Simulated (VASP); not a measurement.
# LaTl (Pm-3m) in VASP: single point with PBEsol

Aim: the single point of LaTl with PBEsol.

All numbers are computed with VASP 6.6.1; they aren't measurements. Logs are shortened: lines on timing, memory, paths and dates and some standing lists are left out, and cuts for length are marked.

## (1) Starting point

It takes space group Pm-3m (No. 221, cubic). The conventional cell has a = 3.936 Å, b = 3.936 Å, c = 3.936 Å, α = 90.00°, β = 90.00°, γ = 90.00°. Around La (site symmetry m-3m) lie 8 Tl at 3.41 Å. Tl (site symmetry m-3m) has 8 La at 3.41 Å as nearest neighbours.

## (2) Single point, PBEsol

INCAR

```
SYSTEM = LaTl
ALGO = Normal ; EDIFF = 1E-6
ENCUT = 520 ; GGA = PS
ISIF = 2 ; ISMEAR = -1
LASPH = .TRUE. ; LCHARG = .FALSE.
LREAL = .FALSE. ; LWAVE = .FALSE.
NBANDS = 19 ; NELM = 80
PREC = Accurate ; SIGMA = 0.15
```

KPOINTS

```
k-points
0
G
  6 6 6
  0 0 0
```

POSCAR

```
LaTl
1.0
    3.9360000000      0.0000000000      0.0000000000
    0.0000000000      3.9360000000      0.0000000000
    0.0000000000      0.0000000000      3.9360000000
La Tl
1 1
Direct
    0.0000000000      0.0000000000      0.0000000000
    0.5000000000      0.5000000000      0.5000000000
```

Potentials or basis: VASP PAW PBE potentials, release 64 (La, Tl_d).

Command:

```bash
> cat potpaw_PBE.64/La/POTCAR potpaw_PBE.64/Tl_d/POTCAR > POTCAR
> mpirun -np 1 vasp_std > vasp.out
```

OUTCAR:

```text
SYSTEM = LaTl
   EDIFF = 1E-6
   ENCUT = 520
   GGA = PS
   ISIF = 2
   ISMEAR = -1
   LASPH = .TRUE.
   LREAL = .FALSE.
   NELM = 80
   PREC = Accurate

 ion  position               nearest neighbor table
   1  0.000  0.000  0.000-   2 3.41   2 3.41   2 3.41   2 3.41   2 3.41   2 3.41   2 3.41   2 3.41

   2  0.500  0.500  0.500-   1 3.41   1 3.41   1 3.41   1 3.41   1 3.41   1 3.41   1 3.41   1 3.41

  LATTYP: Found a simple cubic cell.
 ALAT       =     3.9360000000

  Lattice vectors:

 A1 = (   3.9360000000,   0.0000000000,   0.0000000000)
 A2 = (   0.0000000000,   3.9360000000,   0.0000000000)
 A3 = (   0.0000000000,   0.0000000000,   3.9360000000)

Analysis of symmetry for initial positions (statically):
=====================================================================
 Subroutine PRICEL returns:
 Original cell was already a primitive cell.

 Routine SETGRP: Setting up the symmetry group for a
 simple cubic supercell.

 Subroutine GETGRP returns: Found 48 space group operations
 (whereof 48 operations were pure point group operations)
 out of a pool of 48 trial point group operations.

The static configuration has the point symmetry O_h .

Analysis of symmetry for dynamics (positions and initial velocities):
=====================================================================
 Subroutine PRICEL returns:
 Original cell was already a primitive cell.

 Routine SETGRP: Setting up the symmetry group for a
 simple cubic supercell.

 Subroutine GETGRP returns: Found 48 space group operations
 (whereof 48 operations were pure point group operations)
 out of a pool of 48 trial point group operations.

The dynamic configuration has the point symmetry O_h .

 Subroutine INISYM returns: Found 48 space group operations
 (whereof 48 operations are pure point group operations),
 and found     1 'primitive' translations

----------------------------------------------------------------------------------------

                                     Primitive cell

  volume of cell :      60.9769

  direct lattice vectors                    reciprocal lattice vectors
     3.936000000  0.000000000  0.000000000     0.254065041  0.000000000  0.000000000
     0.000000000  3.936000000  0.000000000     0.000000000  0.254065041  0.000000000
     0.000000000  0.000000000  3.936000000     0.000000000  0.000000000  0.254065041

  length of vectors
     3.936000000  3.936000000  3.936000000     0.254065041  0.254065041  0.254065041

  position of ions in fractional coordinates (direct lattice)
     0.000000000  0.000000000  0.000000000
     0.500000000  0.500000000  0.500000000

  ion indices of the primitive-cell ions
   primitive index   ion index
                 1           1
                 2           2

----------------------------------------------------------------------------------------

 KPOINTS: k-points

Automatic generation of k-mesh.
 Grid dimensions read from file:
 generate k-points for:    6    6    6

 Generating k-lattice:

  Cartesian coordinates                     Fractional coordinates (reciprocal lattice)
     0.042344173  0.000000000  0.000000000     0.166666667  0.000000000  0.000000000
     0.000000000  0.042344173  0.000000000     0.000000000  0.166666667  0.000000000
     0.000000000  0.000000000  0.042344173     0.000000000  0.000000000  0.166666667

  Length of vectors
     0.042344173  0.042344173  0.042344173

  Shift w.r.t. Gamma in fractional coordinates (k-lattice)
     0.000000000  0.000000000  0.000000000

 Subroutine IBZKPT returns following result:
 ===========================================

 Found     20 irreducible k-points:

 Following reciprocal coordinates:
            Coordinates               Weight
  0.000000  0.000000  0.000000      1.000000
  0.166667  0.000000  0.000000      6.000000
  0.333333  0.000000  0.000000      6.000000
  0.500000  0.000000  0.000000      3.000000
  0.166667  0.166667  0.000000     12.000000
  0.333333  0.166667  0.000000     24.000000
[... 12 lines left out ...]
  0.500000  0.500000  0.333333      6.000000
  0.500000  0.500000  0.500000      1.000000
   k-points           NKPTS =     20   k-points in BZ     NKDIM =     20   number of bands    NBANDS=     19
   number of dos      NEDOS =    301   number of ions     NIONS =      2
   total plane-waves  NPLWV =  27000
   dimension x,y,z NGX =    30 NGY =   30 NGZ =   30
   dimension x,y,z NGXF=    60 NGYF=   60 NGZF=   60
   ions per type =               1   1
   NGX,Y,Z   is equivalent  to a cutoff of  12.67, 12.67, 12.67 a.u.
   NGXF,Y,Z  is equivalent  to a cutoff of  25.34, 25.34, 25.34 a.u.
 SYSTEM =  LaTl
   PREC   = accura    normal or accurate (medium, high low for compatibility)
   ISTART =      0    job   : 0-new  1-cont  2-samecut
   ICHARG =      2    charge: 1-file 2-atom 10-const
   ISPIN  =      1    spin polarized calculation?
   LNONCOLLINEAR =      F non collinear calculations
   LSORBIT =      F    spin-orbit coupling
   LASPH  =      T    aspherical Exc in radial PAW
   ENCUT  =  520.0 eV  38.22 Ry    6.18 a.u.   7.32  7.32  7.32*2*pi/ulx,y,z
   NELM   =     80;   NELMIN=  2; NELMDL= -5     # of ELM steps
   EDIFF  = 0.1E-05   stopping-criterion for ELM
   LREAL  =      F    real-space projection
   EDIFFG = 0.1E-04   stopping-criterion for IOM
   NSW    =      0    number of steps for IOM
   IBRION =     -1    ionic relax: 0-MD 1-quasi-New 2-CG
   NFREE  =      0    steps in history (QN), initial steepest desc. (CG)
   ISIF   =      2    stress and relaxation
   ISYM   =      2    0-nonsym 1-usesym 2-fastsym
   POTIM  = 0.5000    time-step for ionic-motion
   TEBEG  =    0.0;   TEEND  =   0.0 temperature during run
   PSTRESS=    0.0 pullay stress
   NELECT =      24.0000    total number of electrons
   NUPDOWN=      -1.0000    fix difference up-down
   EMIN   =  10.00;   EMAX   =-10.00  energy-range for DOS
   EFERMI =   0.00;   METHOD = LEGACY
   ISMEAR =    -1;   SIGMA  =   0.15  broadening in eV -4-tet -1-fermi 0-gaus
   EFERMI_NEDOS =   21; number of points for ismear=-14 and -15
   IALGO  =     38    algorithm
   IMIX   =      4    mixing-type and parameters
     AMIX     =   0.40;   BMIX     =  1.00
     AMIX_MAG =   1.60;   BMIX_MAG =  1.00
  volume/ion in A,a.u.               =      30.49       205.75
  Fermi-wavevector in a.u.,A,eV,Ry     =   1.199748  2.267196 19.584172  1.439396
  Thomas-Fermi vector in A             =   2.335603
   LORBIT       =      0    0 simple, 1 ext, 2 COOP (PROOUT), +10 PAW based schemes
   GGA     = PS    functional components
   LHFCALC =     F    Hartree Fock is set to
   AEXX    =    0.0000 exact exchange contribution
   IVDW    =     0    specifies the selected vdW correction
   LEPSILON=     F    determine dielectric tensor
   LRPA    =     F    only Hartree local field effects (RPA)
 non-spin polarized calculation
  energy-cutoff  :      520.00
  volume of cell :       60.98
 maximum number of plane-waves:      1662
 NGX is ok and might be reduce to    30
   NGX = 15   NGY = 15   NGZ = 15

 number of electron      23.9999999 magnetization

 Free energy of the ion-electron system (eV)
  ---------------------------------------------------
  ext. energy  EPLUGINS =         0.00000000
  ---------------------------------------------------
  free energy    TOTEN  =        -8.95482965 eV

  energy without entropy =       -8.81695746  energy(sigma->0) =       -8.88589355

 E-fermi :   7.9716     XC(G=0): -10.3240

 val. band max:        7.9650543543   @ k =   0.1667   0.1667   0.1667
 cond. band min:       8.0079224079   @ k =   0.3333   0.3333   0.3333
 fundamental gap:      0.0428680536
 Fermi energy:         7.9716290132

 k-point     1 :       0.0000    0.0000    0.0000
  band No.  band energies     occupation
      1     -24.9871      2.00000
      2      -8.4731      2.00000
      3      -8.4731      2.00000
      4      -8.4731      2.00000
      5      -3.4388      2.00000
      6      -3.4388      2.00000
[... 11 lines left out ...]
     18       9.7304      0.00002
     19       9.9273      0.00000

 k-point     2 :       0.1667    0.0000    0.0000
  band No.  band energies     occupation
      1     -24.9771      2.00000
      2      -8.6358      2.00000
      3      -8.4664      2.00000
      4      -8.4664      2.00000
      5      -3.4316      2.00000
      6      -3.3805      2.00000
[... 11 lines left out ...]
     18       9.7490      0.00001
     19       9.9255      0.00000

 k-point     3 :       0.3333    0.0000    0.0000
  band No.  band energies     occupation
      1     -24.9569      2.00000
      2      -8.9386      2.00000
      3      -8.4531      2.00000
      4      -8.4531      2.00000
      5      -3.4171      2.00000
      6      -3.2823      2.00000
[... 11 lines left out ...]
     18       9.7962      0.00001
     19       9.9219      0.00000

 k-point     4 :       0.5000    0.0000    0.0000
  band No.  band energies     occupation
      1     -24.9467      2.00000
      2      -9.0804      2.00000
      3      -8.4464      2.00000
      4      -8.4464      2.00000
      5      -3.4098      2.00000
      6      -3.2792      2.00000
[... 11 lines left out ...]
     18       9.8198      0.00001
     19       9.9215      0.00000

 k-point     5 :       0.1667    0.1667    0.0000
  band No.  band energies     occupation
      1     -24.9673      2.00000
      2      -8.6441      2.00000
      3      -8.5965      2.00000
      4      -8.4565      2.00000
      5      -3.4026      2.00000
      6      -3.3502      2.00000
[... 11 lines left out ...]
     18       9.7779      0.00001
     19       9.9229      0.00000
[... 246 lines left out ...]
      2      -8.8042      2.00000
      3      -8.8029      2.00000
      4      -8.8029      2.00000
      5      -3.3758      2.00000
      6      -3.2953      2.00000
[... 11 lines left out ...]
     18       9.9943      0.00000
     19       9.9943      0.00000

 k-point    18 :       0.5000    0.3333    0.3333
  band No.  band energies     occupation
      1     -24.8913      2.00000
      2      -8.9276      2.00000
      3      -8.7948      2.00000
      4      -8.7811      2.00000
      5      -3.3593      2.00000
      6      -3.3114      2.00000
[... 11 lines left out ...]
     18       9.9633      0.00000
     19      10.0107      0.00000

 k-point    19 :       0.5000    0.5000    0.3333
  band No.  band energies     occupation
      1     -24.8819      2.00000
      2      -8.9125      2.00000
      3      -8.9125      2.00000
      4      -8.7777      2.00000
      5      -3.3046      2.00000
      6      -3.2955      2.00000
[... 11 lines left out ...]
     18       9.9762      0.00000
     19       9.9960      0.00000

 k-point    20 :       0.5000    0.5000    0.5000
  band No.  band energies     occupation
      1     -24.8726      2.00000
      2      -8.9047      2.00000
      3      -8.9047      2.00000
      4      -8.9047      2.00000
      5      -3.2688      2.00000
      6      -3.2688      2.00000
[... 11 lines left out ...]
     18       9.9855      0.00000
     19       9.9860      0.00000

------------------------ aborting loop because EDIFF is reached ----------------------------------------

  FORCE on cell =-STRESS in cart. coord.  units (eV):
  Direction    XX          YY          ZZ          XY          YZ          ZX
  --------------------------------------------------------------------------------------
  -------------------------------------------------------------------------------------
  Total       -0.2165369     -0.2165369     -0.2165369      0.0000000     -0.0000000      0.0000000
  in kB       -5.6895406     -5.6895406     -5.6895406      0.0000000     -0.0000000      0.0000000
  external PRESSURE =      -5.6895406 kB  Pullay stress =       0.0000000 kB

 VOLUME and BASIS-vectors are now :
 -----------------------------------------------------------------------------
  energy-cutoff  :      520.00
  volume of cell :       60.98
      direct lattice vectors                 reciprocal lattice vectors
     3.936000000  0.000000000  0.000000000     0.254065041  0.000000000  0.000000000
     0.000000000  3.936000000  0.000000000     0.000000000  0.254065041  0.000000000
     0.000000000  0.000000000  3.936000000     0.000000000  0.000000000  0.254065041

 POSITION                                       TOTAL-FORCE (eV/Angst)
 -----------------------------------------------------------------------------------
      0.00000      0.00000      0.00000         0.000000      0.000000      0.000000
      1.96800      1.96800      1.96800         0.000000      0.000000      0.000000
 -----------------------------------------------------------------------------------
    total drift:                                0.000000      0.000000      0.000000

  FREE ENERGIE OF THE ION-ELECTRON SYSTEM (eV)
  ---------------------------------------------------
  free  energy   TOTEN  =        -8.9548296477 eV

  energy  without entropy=       -8.8169574583  energy(sigma->0) =       -8.88589355
```

It took 54 s on 1 thread of AMD EPYC 7R13, shared host; peak memory 0.16 GiB.

Results:

```yaml
Free_energy: -8.9548 eV
Pressure: -0.6 GPa
Band_gap_on_the_k_mesh: none (metal or under the smearing width)
```

Levels at points of the mesh, in eV from the Fermi level:
```tsv
k point	band 10	band 11	band 12	band 13	band 14	band 15
(0.00, 0.00, 0.00)	-8.05	-0.33	-0.33	1.45	1.45	1.45
(0.50, 0.00, 0.00)	-6.10	-3.18	-0.10	0.51	0.51	1.58
(0.50, 0.50, 0.00)	-6.36	-0.48	-0.48	0.18	1.51	1.71
(0.50, 0.50, 0.50)	-4.76	-2.49	-2.49	-2.49	1.78	1.78
```

Caveat: the PAW data sets were made with another functional, which shifts forces and pressure a little. Spin-orbit coupling is left out, which matters for the levels of La, Tl.
